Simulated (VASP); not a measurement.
# ZnAg (Pm-3m) in VASP: further runs

ZnAg is run at these levels: r2SCAN; tasks: relaxation of the atoms.

Everything below comes from runs of VASP 6.6.1. Logs are shortened: lines on timing, memory, paths and dates and some standing lists are left out, and cuts for length are marked.

## (1) The cell of the first run

Symmetry: Pm-3m, No. 221, cubic system. The conventional cell has a = 3.141 Å, b = 3.141 Å, c = 3.141 Å, α = 90.00°, β = 90.00°, γ = 90.00°. Within 3.6 Å of Zn (site symmetry m-3m) lie 8 Ag at 2.72 Å and 6 Zn at 3.14 Å. Ag (site symmetry m-3m) has 8 Zn at 2.72 Å and 6 Ag at 3.14 Å within 3.6 Å.

## (2) Relaxation of the atoms, r2SCAN

POSCAR

```
ZnAg
1.0
    3.1409204600      0.0000000000      0.0000000000
    0.0000000000      3.1409204600      0.0000000000
    0.0000000000      0.0000000000      3.1409204600
Zn Ag
1 1
Direct
    0.5000000000      0.5000000000      0.5000000000
    0.0000000000      0.0000000000      0.0000000000
```

INCAR.step1

```
PREC = Accurate
ENCUT = 520
ISMEAR = -1
SIGMA = 0.1
LREAL = False
LASPH = True
NELM = 80
GGA = PE
ALGO = Normal
EDIFF = 1E-4
LWAVE = True
LCHARG = False
```

INCAR.step2

```
PREC = Accurate
ENCUT = 520
EDIFF = 1E-6
ISMEAR = -1
SIGMA = 0.1
LREAL = False
LASPH = True
NELM = 80
ALGO = Normal
ISIF = 2
LWAVE = False
LCHARG = False
METAGGA = R2SCAN
LMIXTAU = True
IBRION = 2
NSW = 50
EDIFFG = -0.01
ISTART = 1
```

KPOINTS

```
regular mesh
0
Gamma
  11 11 11
```

Potentials or basis: VASP PAW PBE potentials, release 64 (Zn, Ag).

Launch:

```sh
$ cat potpaw_PBE.64/Zn/POTCAR potpaw_PBE.64/Ag/POTCAR > POTCAR
$ cp INCAR.step1 INCAR
$ mpirun -np 1 vasp_std > vasp.out
$ cp INCAR.step2 INCAR
$ mpirun -np 1 vasp_std > vasp.out
```

OUTCAR:

```text
PREC = Accurate
   ENCUT = 520
   EDIFF = 1E-6
   ISMEAR = -1
   LREAL = False
   LASPH = True
   NELM = 80
   ISIF = 2
   METAGGA = R2SCAN
   IBRION = 2
   NSW = 50
   EDIFFG = -0.01
   ISTART = 1

 ion  position               nearest neighbor table
   1  0.500  0.500  0.500-   2 2.72   2 2.72   2 2.72   2 2.72   2 2.72   2 2.72   2 2.72   2 2.72

   2  0.000  0.000  0.000-   1 2.72   1 2.72   1 2.72   1 2.72   1 2.72   1 2.72   1 2.72   1 2.72

  LATTYP: Found a simple cubic cell.
 ALAT       =     3.1409204600

  Lattice vectors:

 A1 = (   3.1409204600,   0.0000000000,   0.0000000000)
 A2 = (   0.0000000000,   3.1409204600,   0.0000000000)
 A3 = (   0.0000000000,   0.0000000000,   3.1409204600)

Analysis of symmetry for initial positions (statically):
=====================================================================
 Subroutine PRICEL returns:
 Original cell was already a primitive cell.

 Routine SETGRP: Setting up the symmetry group for a
 simple cubic supercell.

 Subroutine GETGRP returns: Found 48 space group operations
 (whereof 48 operations were pure point group operations)
 out of a pool of 48 trial point group operations.

The static configuration has the point symmetry O_h .

Analysis of symmetry for dynamics (positions and initial velocities):
=====================================================================
 Subroutine PRICEL returns:
 Original cell was already a primitive cell.

 Routine SETGRP: Setting up the symmetry group for a
 simple cubic supercell.

 Subroutine GETGRP returns: Found 48 space group operations
 (whereof 48 operations were pure point group operations)
 out of a pool of 48 trial point group operations.

The dynamic configuration has the point symmetry O_h .

 Subroutine INISYM returns: Found 48 space group operations
 (whereof 48 operations are pure point group operations),
 and found     1 'primitive' translations

----------------------------------------------------------------------------------------

                                     Primitive cell

  volume of cell :      30.9864

  direct lattice vectors                    reciprocal lattice vectors
     3.140920460  0.000000000  0.000000000     0.318378008  0.000000000  0.000000000
     0.000000000  3.140920460  0.000000000     0.000000000  0.318378008  0.000000000
     0.000000000  0.000000000  3.140920460     0.000000000  0.000000000  0.318378008

  length of vectors
     3.140920460  3.140920460  3.140920460     0.318378008  0.318378008  0.318378008

  position of ions in fractional coordinates (direct lattice)
     0.500000000  0.500000000  0.500000000
     0.000000000  0.000000000  0.000000000

  ion indices of the primitive-cell ions
   primitive index   ion index
                 1           1
                 2           2

----------------------------------------------------------------------------------------

 KPOINTS: regular mesh

Automatic generation of k-mesh.
 Grid dimensions read from file:
 generate k-points for:   11   11   11

 Generating k-lattice:

  Cartesian coordinates                     Fractional coordinates (reciprocal lattice)
     0.028943455  0.000000000  0.000000000     0.090909091  0.000000000  0.000000000
     0.000000000  0.028943455  0.000000000     0.000000000  0.090909091  0.000000000
     0.000000000  0.000000000  0.028943455     0.000000000  0.000000000  0.090909091

  Length of vectors
     0.028943455  0.028943455  0.028943455

  Shift w.r.t. Gamma in fractional coordinates (k-lattice)
     0.000000000  0.000000000  0.000000000

 Subroutine IBZKPT returns following result:
 ===========================================

 Found     56 irreducible k-points:

 Following reciprocal coordinates:
            Coordinates               Weight
  0.000000  0.000000  0.000000      1.000000
  0.090909  0.000000  0.000000      6.000000
  0.181818  0.000000  0.000000      6.000000
  0.272727  0.000000  0.000000      6.000000
  0.363636  0.000000  0.000000      6.000000
  0.454545  0.000000  0.000000      6.000000
[... 16 lines left out ...]
  0.181818  0.090909  0.090909     24.000000
  0.272727  0.090909  0.090909     24.000000
 [... further k-points ...]
   k-points           NKPTS =     56   k-points in BZ     NKDIM =     56   number of bands    NBANDS=     15
   number of dos      NEDOS =    301   number of ions     NIONS =      2
   total plane-waves  NPLWV =  13824
   dimension x,y,z NGX =    24 NGY =   24 NGZ =   24
   dimension x,y,z NGXF=    48 NGYF=   48 NGZF=   48
   ions per type =               1   1
   NGX,Y,Z   is equivalent  to a cutoff of  12.70, 12.70, 12.70 a.u.
   NGXF,Y,Z  is equivalent  to a cutoff of  25.41, 25.41, 25.41 a.u.
 SYSTEM =  unknown system
   PREC   = accura    normal or accurate (medium, high low for compatibility)
   ISTART =      1    job   : 0-new  1-cont  2-samecut
   ICHARG =      0    charge: 1-file 2-atom 10-const
   ISPIN  =      1    spin polarized calculation?
   LNONCOLLINEAR =      F non collinear calculations
   LSORBIT =      F    spin-orbit coupling
   LASPH  =      T    aspherical Exc in radial PAW
   ENCUT  =  520.0 eV  38.22 Ry    6.18 a.u.   5.84  5.84  5.84*2*pi/ulx,y,z
   NELM   =     80;   NELMIN=  2; NELMDL=  0     # of ELM steps
   EDIFF  = 0.1E-05   stopping-criterion for ELM
   LREAL  =      F    real-space projection
   EDIFFG = -.1E-01   stopping-criterion for IOM
   NSW    =     50    number of steps for IOM
   IBRION =      2    ionic relax: 0-MD 1-quasi-New 2-CG
   NFREE  =      1    steps in history (QN), initial steepest desc. (CG)
   ISIF   =      2    stress and relaxation
   ISYM   =      2    0-nonsym 1-usesym 2-fastsym
   POTIM  = 0.5000    time-step for ionic-motion
   TEBEG  =    0.0;   TEEND  =   0.0 temperature during run
   PSTRESS=    0.0 pullay stress
   NELECT =      23.0000    total number of electrons
   NUPDOWN=      -1.0000    fix difference up-down
   EMIN   =  10.00;   EMAX   =-10.00  energy-range for DOS
   EFERMI =   0.00;   METHOD = LEGACY
   ISMEAR =    -1;   SIGMA  =   0.10  broadening in eV -4-tet -1-fermi 0-gaus
   EFERMI_NEDOS =   21; number of points for ismear=-14 and -15
   IALGO  =     38    algorithm
   IMIX   =      4    mixing-type and parameters
     AMIX     =   0.40;   BMIX     =  1.00
     AMIX_MAG =   1.60;   BMIX_MAG =  1.00
  volume/ion in A,a.u.               =      15.49       104.55
  Fermi-wavevector in a.u.,A,eV,Ry     =   1.482269  2.801083 29.893671  2.197123
  Thomas-Fermi vector in A             =   2.596076
   LORBIT       =      0    0 simple, 1 ext, 2 COOP (PROOUT), +10 PAW based schemes
   METAGGA = R2SCAN    functional components
   LHFCALC =     F    Hartree Fock is set to
   AEXX    =    0.0000 exact exchange contribution
   IVDW    =     0    specifies the selected vdW correction
   LEPSILON=     F    determine dielectric tensor
   LRPA    =     F    only Hartree local field effects (RPA)
 conjugate gradient relaxation of ions
 non-spin polarized calculation
  energy-cutoff  :      520.00
  volume of cell :       30.99
 maximum number of plane-waves:       851
 NGX is ok and might be reduce to    24
   NGX = 11   NGY = 11   NGZ = 11

 number of electron      22.9999999 magnetization

 Free energy of the ion-electron system (eV)
  ---------------------------------------------------
  ext. energy  EPLUGINS =         0.00000000
  ---------------------------------------------------
  free energy    TOTEN  =       -30.33237361 eV

  energy without entropy =      -30.31784116  energy(sigma->0) =      -30.32510738

 E-fermi :   6.3894     XC(G=0): -13.1656

 val. band max:        6.3824090852   @ k =   0.4545   0.4545   0.2727
 cond. band min:       6.7316083658   @ k =   0.4545   0.3636   0.2727
 fundamental gap:      0.3491992806
 Fermi energy:         6.3893661035

 k-point     1 :       0.0000    0.0000    0.0000
  band No.  band energies     occupation
      1      -3.5048      2.00000
      2      -1.9293      2.00000
      3      -1.9293      2.00000
      4      -1.2844      2.00000
      5      -1.2844      2.00000
      6      -1.2844      2.00000
      7       0.6099      2.00000
      8       0.6099      2.00000
      9       1.8057      2.00000
     10       1.8057      2.00000
     11       1.8057      2.00000
     12      12.1397      0.00000
     13      12.1397      0.00000
     14      12.1397      0.00000
     15      17.6466      0.00000

 k-point     2 :       0.0909    0.0000    0.0000
  band No.  band energies     occupation
      1      -3.3611      2.00000
      2      -1.9019      2.00000
      3      -1.8904      2.00000
      4      -1.2869      2.00000
      5      -1.2869      2.00000
      6      -1.2735      2.00000
      7       0.5906      2.00000
      8       0.6427      2.00000
      9       1.7313      2.00000
     10       1.7313      2.00000
     11       1.7952      2.00000
     12      11.0017      0.00000
     13      12.3796      0.00000
     14      12.3796      0.00000
     15      17.7584      0.00000

 k-point     3 :       0.1818    0.0000    0.0000
  band No.  band energies     occupation
      1      -2.9419      2.00000
      2      -1.8256      2.00000
      3      -1.7828      2.00000
      4      -1.2929      2.00000
      5      -1.2929      2.00000
      6      -1.2437      2.00000
      7       0.5362      2.00000
      8       0.7341      2.00000
      9       1.5396      2.00000
     10       1.5396      2.00000
     11       1.7667      2.00000
     12       8.9211      0.00000
     13      13.0683      0.00000
     14      13.0683      0.00000
     15      17.8793      0.00000
[... 343 lines left out ...]
 k-point    23 :       0.1818    0.0909    0.0909
  band No.  band energies     occupation
      1      -2.6856      2.00000
      2      -1.7684      2.00000
      3      -1.7294      2.00000
      4      -1.3305      2.00000
      5      -1.3197      2.00000
      6      -1.2007      2.00000
      7       0.6015      2.00000
      8       0.7398      2.00000
      9       1.4063      2.00000
     10       1.5090      2.00000
     11       1.7090      2.00000
     12       9.2968      0.00000
     13      11.9949      0.00000
     14      12.0284      0.00000
     15      19.1148      0.00000

 k-point    24 :       0.2727    0.0909    0.0909
  band No.  band energies     occupation
      1      -2.1173      2.00000
      2      -1.6781      2.00000
      3      -1.5783      2.00000
      4      -1.3315      2.00000
      5      -1.3068      2.00000
      6      -1.1746      2.00000
      7       0.5503      2.00000
      8       0.8388      2.00000
      9       1.2640      2.00000
     10       1.3066      2.00000
     11       1.6899      2.00000
     12       7.1785      0.00075
     13      12.8546      0.00000
     14      12.9620      0.00000
     15      19.0470      0.00000

 [... further k-points ...]

------------------------ aborting loop because EDIFF is reached ----------------------------------------

  FORCE on cell =-STRESS in cart. coord.  units (eV):
  Direction    XX          YY          ZZ          XY          YZ          ZX
  --------------------------------------------------------------------------------------
  -------------------------------------------------------------------------------------
  Total        0.0262795      0.0262795      0.0262795     -0.0000000     -0.0000000     -0.0000000
  in kB        1.3588019      1.3588019      1.3588019     -0.0000000     -0.0000000     -0.0000000
  external PRESSURE =       1.3588019 kB  Pullay stress =       0.0000000 kB

 VOLUME and BASIS-vectors are now :
 -----------------------------------------------------------------------------
  energy-cutoff  :      520.00
  volume of cell :       30.99
      direct lattice vectors                 reciprocal lattice vectors
     3.140920460  0.000000000  0.000000000     0.318378008  0.000000000  0.000000000
     0.000000000  3.140920460  0.000000000     0.000000000  0.318378008  0.000000000
     0.000000000  0.000000000  3.140920460     0.000000000  0.000000000  0.318378008

 POSITION                                       TOTAL-FORCE (eV/Angst)
 -----------------------------------------------------------------------------------
      1.57046      1.57046      1.57046         0.000000      0.000000      0.000000
      0.00000      0.00000      0.00000         0.000000      0.000000      0.000000
 -----------------------------------------------------------------------------------
    total drift:                                0.000000      0.000000     -0.000000

  FREE ENERGIE OF THE ION-ELECTRON SYSTEM (eV)
  ---------------------------------------------------
  free  energy   TOTEN  =       -30.3323736116 eV

  energy  without entropy=      -30.3178411573  energy(sigma->0) =      -30.32510738

 reached required accuracy - stopping structural energy minimisation
```

Wall time 80 s (1 thread of Intel Xeon Platinum 8259CL at 2.50GHz (Skylake/Cascade Lake), shared host); peak memory 0.16 GiB.

Results:

* Free energy: -30.3324 eV
* Pressure after relaxing: 0.1 GPa
* Band gap on the k mesh: zero (an odd number of electrons rules out a gap without spin polarisation)

Final structure:
```
CELL_PARAMETERS angstrom
3.14092 0.00000 0.00000
0.00000 3.14092 0.00000
0.00000 0.00000 3.14092
ATOMIC_POSITIONS crystal
Zn 0.50000 0.50000 0.50000
Ag 0.00000 0.00000 0.00000
```

Levels at points of the mesh, in eV from the Fermi level:
```tsv
k point	band 7	band 8	band 9	band 10	band 11	band 12	band 13	band 14	band 15
(0.00, 0.00, 0.00)	-5.78	-5.78	-4.58	-4.58	-4.58	5.75	5.75	5.75	11.26
```

Caveat: the relaxation stopped at its first step, so nothing moved; the PAW data sets were made with another functional, which shifts forces and pressure a little.

[end of part 1 of 2]

The gap in the log of VASP goes by the Fermi energy; the results here count the filled bands.